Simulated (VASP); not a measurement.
# SrPd5 (P6/mmm) in VASP: notebook, part 2 of 2

VASP 6.6.1. The steps go on from the part before.

### Step 3. Single point, r2SCAN

This run uses another cell than the first one, of 17.50 Å³/atom.

POSCAR reads:

```
SrPd5
1.0
    5.3056718787      0.0000000000      0.0000000000
   -2.6528359394      4.5948466311      0.0000000000
    0.0000000000      0.0000000000      4.3070574700
Sr Pd
1 5
Direct
    0.0000000000      0.0000000000      0.0000000000
    0.3333333333      0.6666666667      0.0000000000
    0.6666666667      0.3333333333      0.0000000000
    0.5000000000      0.0000000000      0.5000000000
    0.5000000000      0.5000000000      0.5000000000
    0.0000000000      0.5000000000      0.5000000000
```

INCAR.step1 reads:

```
SYSTEM = SrPd5
  ALGO = Normal
  EDIFF = 1E-4
  ENCUT = 520
  GGA = PE
  ISMEAR = -1
  LASPH = .TRUE.
  LCHARG = .FALSE.
  LREAL = .FALSE.
  LWAVE = .TRUE.
  NBANDS = 39
  NELM = 100
  PREC = Accurate
  SIGMA = 0.1
```

INCAR.step2 reads:

```
SYSTEM = SrPd5
  ALGO = Normal
  EDIFF = 1E-6
  ENCUT = 520
  ISIF = 2
  ISMEAR = -1
  ISTART = 1
  LASPH = .TRUE.
  LCHARG = .FALSE.
  LMIXTAU = .TRUE.
  LREAL = .FALSE.
  LWAVE = .FALSE.
  METAGGA = R2SCAN
  NBANDS = 39
  NELM = 100
  PREC = Accurate
  SIGMA = 0.1
```

KPOINTS reads:

```
k-points
0
G
  7 7 8
  0 0 0
```

Potentials or basis: VASP PAW PBE potentials, release 64 (Sr_sv, Pd).

Launch:

```
$ cat potpaw_PBE.64/Sr_sv/POTCAR potpaw_PBE.64/Pd/POTCAR > POTCAR
$ cp INCAR.step1 INCAR
$ mpirun -np 1 vasp_std > vasp.out
$ cp INCAR.step2 INCAR
$ mpirun -np 1 vasp_std > vasp.out
```

OUTCAR:

```text
SYSTEM = SrPd5
   EDIFF = 1E-6
   ENCUT = 520
   ISIF = 2
   ISMEAR = -1
   ISTART = 1
   LASPH = .TRUE.
   LREAL = .FALSE.
   METAGGA = R2SCAN
   NELM = 100
   PREC = Accurate

 ion  position               nearest neighbor table
   1  0.000  0.000  0.000-   2 3.06   3 3.06   3 3.06   2 3.06   3 3.06   2 3.06   5 3.42   5 3.42
                             5 3.42   5 3.42   4 3.42   4 3.42   4 3.42   4 3.42   6 3.42   6 3.42
   2  0.333  0.667  0.000-   6 2.64   6 2.64   4 2.64   4 2.64   5 2.64   5 2.64   3 3.06   3 3.06
                             1 3.06   1 3.06   1 3.06   3 3.06
   3  0.667  0.333  0.000-   6 2.64   6 2.64   4 2.64   4 2.64   5 2.64   5 2.64   2 3.06   2 3.06
                             1 3.06   1 3.06   1 3.06   2 3.06
   4  0.500  0.000  0.500-   2 2.64   3 2.64   2 2.64   3 2.64   6 2.65   6 2.65   5 2.65   5 2.65
                             1 3.42   1 3.42   1 3.42   1 3.42
   5  0.500  0.500  0.500-   2 2.64   3 2.64   2 2.64   3 2.64   6 2.65   6 2.65   4 2.65   4 2.65
                             1 3.42   1 3.42   1 3.42   1 3.42
   6  0.000  0.500  0.500-   2 2.64   3 2.64   2 2.64   3 2.64   4 2.65   4 2.65   5 2.65   5 2.65
                             1 3.42   1 3.42   1 3.42   1 3.42

  LATTYP: Found a hexagonal cell.
 ALAT       =     5.3056718787
 C/A-ratio  =     0.8117836098

  Lattice vectors:

 A1 = (   5.3056718787,   0.0000000000,   0.0000000000)
 A2 = (  -2.6528359394,   4.5948466311,   0.0000000000)
 A3 = (   0.0000000000,   0.0000000000,   4.3070574700)

Analysis of symmetry for initial positions (statically):
=====================================================================
 Subroutine PRICEL returns:
 Original cell was already a primitive cell.

 Routine SETGRP: Setting up the symmetry group for a
 hexagonal supercell.

 Subroutine GETGRP returns: Found 24 space group operations
 (whereof 24 operations were pure point group operations)
 out of a pool of 24 trial point group operations.

The static configuration has the point symmetry D_6h.

Analysis of symmetry for dynamics (positions and initial velocities):
=====================================================================
 Subroutine PRICEL returns:
 Original cell was already a primitive cell.

 Routine SETGRP: Setting up the symmetry group for a
 hexagonal supercell.

 Subroutine GETGRP returns: Found 24 space group operations
 (whereof 24 operations were pure point group operations)
 out of a pool of 24 trial point group operations.

The dynamic configuration has the point symmetry D_6h.

 Subroutine INISYM returns: Found 24 space group operations
 (whereof 24 operations are pure point group operations),
 and found     1 'primitive' translations

----------------------------------------------------------------------------------------

                                     Primitive cell

  volume of cell :     105.0007

  direct lattice vectors                    reciprocal lattice vectors
     5.305671879  0.000000000  0.000000000     0.188477543  0.108817560  0.000000000
    -2.652835939  4.594846631  0.000000000     0.000000000  0.217635120  0.000000000
     0.000000000  0.000000000  4.307057470     0.000000000  0.000000000  0.232177074

  length of vectors
     5.305671879  5.305671879  4.307057470     0.217635120  0.217635120  0.232177074

[... 39 lines left out ...]
 ===========================================

 Found     40 irreducible k-points:

 Following reciprocal coordinates:
            Coordinates               Weight
  0.000000  0.000000  0.000000      1.000000
  0.142857  0.000000  0.000000      6.000000
  0.285714  0.000000  0.000000      6.000000
  0.428571 -0.000000  0.000000      6.000000
  0.142857  0.142857  0.000000      6.000000
  0.285714  0.142857  0.000000     12.000000
[... 16 lines left out ...]
  0.428571  0.142857  0.250000     12.000000
  0.285714  0.285714  0.250000     12.000000
 [... further k-points ...]
   k-points           NKPTS =     40   k-points in BZ     NKDIM =     40   number of bands    NBANDS=     39
   number of dos      NEDOS =    301   number of ions     NIONS =      6
   total plane-waves  NPLWV =  51200
   dimension x,y,z NGX =    40 NGY =   40 NGZ =   32
   dimension x,y,z NGXF=    80 NGYF=   80 NGZF=   64
   ions per type =               1   5
   NGX,Y,Z   is equivalent  to a cutoff of  12.53, 12.53, 12.35 a.u.
   NGXF,Y,Z  is equivalent  to a cutoff of  25.07, 25.07, 24.70 a.u.
 SYSTEM =  SrPd5
   PREC   = accura    normal or accurate (medium, high low for compatibility)
   ISTART =      1    job   : 0-new  1-cont  2-samecut
   ICHARG =      0    charge: 1-file 2-atom 10-const
   ISPIN  =      1    spin polarized calculation?
   LNONCOLLINEAR =      F non collinear calculations
   LSORBIT =      F    spin-orbit coupling
   LASPH  =      T    aspherical Exc in radial PAW
   ENCUT  =  520.0 eV  38.22 Ry    6.18 a.u.   9.87  9.87  8.01*2*pi/ulx,y,z
   NELM   =    100;   NELMIN=  2; NELMDL=  0     # of ELM steps
   EDIFF  = 0.1E-05   stopping-criterion for ELM
   LREAL  =      F    real-space projection
   EDIFFG = 0.1E-04   stopping-criterion for IOM
   NSW    =      0    number of steps for IOM
   IBRION =     -1    ionic relax: 0-MD 1-quasi-New 2-CG
   NFREE  =      0    steps in history (QN), initial steepest desc. (CG)
   ISIF   =      2    stress and relaxation
   ISYM   =      2    0-nonsym 1-usesym 2-fastsym
   POTIM  = 0.5000    time-step for ionic-motion
   TEBEG  =    0.0;   TEEND  =   0.0 temperature during run
   PSTRESS=    0.0 pullay stress
   NELECT =      60.0000    total number of electrons
   NUPDOWN=      -1.0000    fix difference up-down
   EMIN   =  10.00;   EMAX   =-10.00  energy-range for DOS
   EFERMI =   0.00;   METHOD = LEGACY
   ISMEAR =    -1;   SIGMA  =   0.10  broadening in eV -4-tet -1-fermi 0-gaus
   EFERMI_NEDOS =   21; number of points for ismear=-14 and -15
   IALGO  =     38    algorithm
   IMIX   =      4    mixing-type and parameters
     AMIX     =   0.40;   BMIX     =  1.00
     AMIX_MAG =   1.60;   BMIX_MAG =  1.00
  volume/ion in A,a.u.               =      17.50       118.10
  Fermi-wavevector in a.u.,A,eV,Ry     =   1.358505  2.567202 25.110037  1.845536
  Thomas-Fermi vector in A             =   2.485333
   LORBIT       =      0    0 simple, 1 ext, 2 COOP (PROOUT), +10 PAW based schemes
   METAGGA = R2SCAN    functional components
   LHFCALC =     F    Hartree Fock is set to
   AEXX    =    0.0000 exact exchange contribution
   IVDW    =     0    specifies the selected vdW correction
   LEPSILON=     F    determine dielectric tensor
   LRPA    =     F    only Hartree local field effects (RPA)
 non-spin polarized calculation
  energy-cutoff  :      520.00
  volume of cell :      105.00
 maximum number of plane-waves:      2838
 NGX is ok and might be reduce to    40
   NGX = 19   NGY = 19   NGZ = 17

 number of electron      59.9999986 magnetization

 Free energy of the ion-electron system (eV)
  ---------------------------------------------------
  ext. energy  EPLUGINS =         0.00000000
  ---------------------------------------------------
  free energy    TOTEN  =      -132.08973898 eV

  energy without entropy =     -131.93381875  energy(sigma->0) =     -132.01177887

 E-fermi :   7.6513     XC(G=0): -12.7700

 val. band max:        7.6473458243   @ k =   0.1429   0.0000   0.5000
 cond. band min:       7.6533056378   @ k =   0.2857   0.1429   0.3750
 fundamental gap:      0.0059598135
 Fermi energy:         7.6513334875

 k-point     1 :       0.0000    0.0000    0.0000
  band No.  band energies     occupation
      1     -28.1018      2.00000
      2      -9.6109      2.00000
      3      -9.6109      2.00000
      4      -9.5524      2.00000
      5       0.6454      2.00000
      6       2.0847      2.00000
[... 997 lines left out ...]
     38      14.5642      0.00000
     39      14.9458      0.00000

 [... further k-points ...]
[... 5 lines left out ...]
  --------------------------------------------------------------------------------------
  -------------------------------------------------------------------------------------
  Total        5.6338322      5.6338322      6.5317636     -0.0000000      0.0000000      0.0000000
  in kB       85.9651487     85.9651487     99.6664445     -0.0000000      0.0000000      0.0000000
  external PRESSURE =      90.5322473 kB  Pullay stress =       0.0000000 kB

 VOLUME and BASIS-vectors are now :
 -----------------------------------------------------------------------------
  energy-cutoff  :      520.00
  volume of cell :      105.00
      direct lattice vectors                 reciprocal lattice vectors
     5.305671879  0.000000000  0.000000000     0.188477543  0.108817560  0.000000000
    -2.652835939  4.594846631  0.000000000     0.000000000  0.217635120  0.000000000
     0.000000000  0.000000000  4.307057470     0.000000000  0.000000000  0.232177074

 POSITION                                       TOTAL-FORCE (eV/Angst)
 -----------------------------------------------------------------------------------
      0.00000      0.00000      0.00000        -0.000000      0.000000      0.000000
     -0.00000      3.06323      0.00000         0.000000      0.000000      0.000000
      2.65284      1.53162      0.00000         0.000000     -0.000000      0.000000
      2.65284      0.00000      2.15353        -0.000000      0.000000      0.000000
      1.32642      2.29742      2.15353        -0.000000      0.000000      0.000000
     -1.32642      2.29742      2.15353        -0.000000      0.000000      0.000000
 -----------------------------------------------------------------------------------
    total drift:                               -0.000000     -0.000000     -0.000000

  FREE ENERGIE OF THE ION-ELECTRON SYSTEM (eV)
  ---------------------------------------------------
  free  energy   TOTEN  =      -132.0897389801 eV

  energy  without entropy=     -131.9338187533  energy(sigma->0) =     -132.01177887
```

It took 8.3 min on 1 thread of Intel Xeon 6975P-C, shared host; peak memory 0.32 GiB.

What came out:

* Free energy: -132.0897 eV
* Pressure: 9.1 GPa
* Band gap on the k mesh: zero (bands 30 and 31 overlap by 0.69 eV)

Caveat: the cell stands under pressure; the PAW data sets were made with another functional, which shifts forces and pressure a little.

### Step 4. Single point, r2SCAN

This run uses another cell than the first one, of 17.87 Å³/atom.

POSCAR: that of step 3 with these lines changed.

```diff
@@ -2,5 +2,5 @@
 1.0
-    5.3056718787      0.0000000000      0.0000000000
-   -2.6528359394      4.5948466311      0.0000000000
-    0.0000000000      0.0000000000      4.3070574700
+    5.3430369919      0.0000000029      0.0000000000
+   -2.6715184985      4.6272057669      0.0000000000
+    0.0000000000      0.0000000000      4.3373898600
 Sr Pd
```

INCAR.step1 reads:

```
SYSTEM = SrPd5
PREC     = Accurate       ! precision mode
ENCUT    = 520            ! plane-wave cutoff, eV
ISMEAR   = -1             ! smearing method
SIGMA    = 0.1            ! smearing width, eV
LREAL    = .False.        ! projectors in reciprocal space
LASPH    = .True.         ! aspherical terms in the spheres
NELM     = 80             ! most SCF steps
NBANDS   = 39             ! bands
GGA      = PE             ! functional
ALGO     = Normal         ! electronic algorithm
EDIFF    = 1E-4           ! SCF threshold, eV
LWAVE    = .True.         ! write WAVECAR
LCHARG   = .False.        ! write CHGCAR
```

INCAR.step2 reads:

```
SYSTEM = SrPd5
PREC     = Accurate       ! precision mode
ENCUT    = 520            ! plane-wave cutoff, eV
EDIFF    = 1E-6           ! SCF threshold, eV
ISMEAR   = -1             ! smearing method
SIGMA    = 0.1            ! smearing width, eV
LREAL    = .False.        ! projectors in reciprocal space
LASPH    = .True.         ! aspherical terms in the spheres
NELM     = 80             ! most SCF steps
ALGO     = Normal         ! electronic algorithm
ISIF     = 2              ! what is computed and relaxed
LWAVE    = .False.        ! write WAVECAR
LCHARG   = .True.         ! write CHGCAR
METAGGA  = R2SCAN         ! meta-GGA
LMIXTAU  = .True.       
LELF     = .True.         ! ELF
LVHAR    = .True.       
NBANDS   = 39             ! bands
ISTART   = 1
```

KPOINTS reads:

```
Automatic mesh
0
Gamma
  7 7 8
  0 0 0
```

Launch:

```
$ cat potpaw_PBE.64/Sr_sv/POTCAR potpaw_PBE.64/Pd/POTCAR > POTCAR
$ cp INCAR.step1 INCAR
$ mpirun -np 1 vasp_std > vasp.out
$ cp INCAR.step2 INCAR
$ mpirun -np 1 vasp_std > vasp.out
```

It took 7.6 min on 1 thread of Intel Xeon 6975P-C, shared host; peak memory 0.32 GiB.

It converged, with:

```
Free energy            : -132.1931 eV
Pressure               : 5.7 GPa
Band gap on the k mesh : zero (bands 30 and 31 overlap by 0.67 eV)
```

Stress tensor (GPa, compression positive):
```
5.45 0.00 0.00
0.00 5.45 0.00
0.00 0.00 6.26
```

Levels at points of the mesh, in eV from the Fermi level:
```
           k point  band 28  band 29  band 30  band 31  band 32  band 33
(0.00, 0.00, 0.00)     0.29     0.29     0.35     2.33     2.66     3.13
(0.00, 0.00, 0.50)    -0.50     0.28     0.28     0.36     1.91     1.91
```

Caveat: the cell stands under pressure; the PAW data sets were made with another functional, which shifts forces and pressure a little.

### Step 5. The runs side by side

```tsv
cell	k mesh	gap on the mesh (eV)	pressure (GPa)
a = 5.416, b = 5.416, c = 4.397 Å, angles 90.0, 90.0, 120.0°, 6 atoms	7 × 7 × 7	none	0.2
a = 5.306, b = 5.306, c = 4.307 Å, angles 90.0, 90.0, 120.0°, 6 atoms	7 × 7 × 8	none	9.1
a = 5.343, b = 5.343, c = 4.337 Å, angles 90.0, 90.0, 120.0°, 6 atoms	7 × 7 × 8	none	5.7
```

Alike in all rows: task single point; level r2SCAN; potentials or basis VASP PAW PBE potentials, release 64 (Sr_sv, Pd); no spin polarisation; cutoff (eV) 520; smearing fermi-dirac 0.1 eV.

Caveats: the PAW data sets were made with another functional, which shifts forces and pressure a little; the cell stands under pressure (at least some runs).

Total energies depend on the potentials used, so only differences within one code and one set of settings carry meaning.

The gap in the log of VASP goes by the Fermi energy; the results here count the filled bands.